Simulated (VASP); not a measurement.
LaTiO3: single point with PBE

The system is LaTiO3.

```xyz
5
Lattice="3.7565 0.0000 0.0000 0.0000 3.7565 0.0000 0.0000 0.0000 3.7565" Properties=species:S:1:pos:R:3 pbc="T T T"
La    0.0000    0.0000    0.0000
Ti    1.8782    1.8782    1.8782
O     1.8782    1.8782    0.0000
O     0.0000    1.8782    1.8782
O     1.8782    0.0000    1.8782
```

Measurements of this composition are mostly on another form, of space group No. 62.

```
Program             : VASP 6.6.1
Task                : single point
Functional          : PBE
Potentials or basis : VASP PAW PBE potentials, release 64 (La, Ti_sv, O)
Cutoff              : 520 eV
k mesh              : 6 × 6 × 6
Occupations         : methfessel-paxton, width 0.15 eV
Spin                : no spin polarisation
```

* Pressure: 39.4 GPa
* Band gap on the k mesh: none (metal or under the smearing width)

Levels at points of the mesh, in eV from the Fermi level:
```tsv
k point	band 16	band 17	band 18	band 19	band 20	band 21	band 22	band 23	band 24	band 25
(0.00, 0.00, 0.00)	-5.58	-5.58	-3.83	-3.83	-3.83	-0.88	-0.88	-0.88	-0.24	-0.24
(0.50, 0.00, 0.00)	-6.37	-6.26	-6.26	-4.33	-4.33	-0.61	1.12	1.32	1.32	1.49
(0.50, 0.50, 0.00)	-7.38	-5.22	-5.22	-5.14	-4.11	1.19	1.19	1.49	1.58	1.66
(0.50, 0.50, 0.50)	-7.00	-7.00	-4.07	-4.07	-4.07	1.26	1.26	1.26	1.67	1.93
```

It took 22 s on 1 thread of Intel(R) Xeon(R) 6975P-C (Granite Rapids), with other jobs on the host, peak memory 0.19 GiB.

Caveat: the pressure on the cell as given is tens of GPa; an odd number of electrons without spin polarisation forces a metal; a magnetic or distorted state may lie lower; semilocal functionals often make such compounds metallic where correlation or magnetic order opens a gap, which also shifts bond lengths. The run has no spin-orbit coupling, so splittings on La are missing.
